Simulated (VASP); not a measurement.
Here is a VASP 6.6.1 calculation.

The input INCAR:

```
SYSTEM = Be
PREC = Accurate
ENCUT = 520
EDIFF = 1E-7
ISMEAR = 0
SIGMA = 0.15
LREAL = .False.
LASPH = .True.
NELM = 80
ALGO = Normal
ISIF = 2
LWAVE = .False.
LCHARG = .True.
GGA = CA
LELF = .True.
LVHAR = .True.
NBANDS = 9
NELECT = 5.0
```

KPOINTS

```
Automatic mesh
0
Gamma
  12 12 6
  0 0 0
```

File POSCAR:

```
Be
1.0
    2.1512297934      0.0000000000      0.0000000000
   -1.0756148967      1.8630196504      0.0000000000
    0.0000000000      0.0000000000      3.3949022368
Be
2
Direct
    0.3333333333      0.6666666667      0.7500000000
    0.6666666667      0.3333333333      0.2500000000
```

Potentials or basis: VASP PAW LDA potentials, release 64 (Be).

The run is started by

```console
$ cat potpaw_LDA.64/Be/POTCAR > POTCAR
$ mpirun -np 1 vasp_std > vasp.out
```

(1) What does it give for the band gap on the k mesh?

Results:

(1) none (metal or under the smearing width).

Caveat: the cell is charged against a uniform background, so pressure and absolute levels hang on convention.

Run time: the LDA single point behind this (2 atoms in its input) took 4.5 s of wall time on one MPI rank of Intel Xeon Platinum 8259CL (Skylake/Cascade Lake). The host was shared with other jobs.
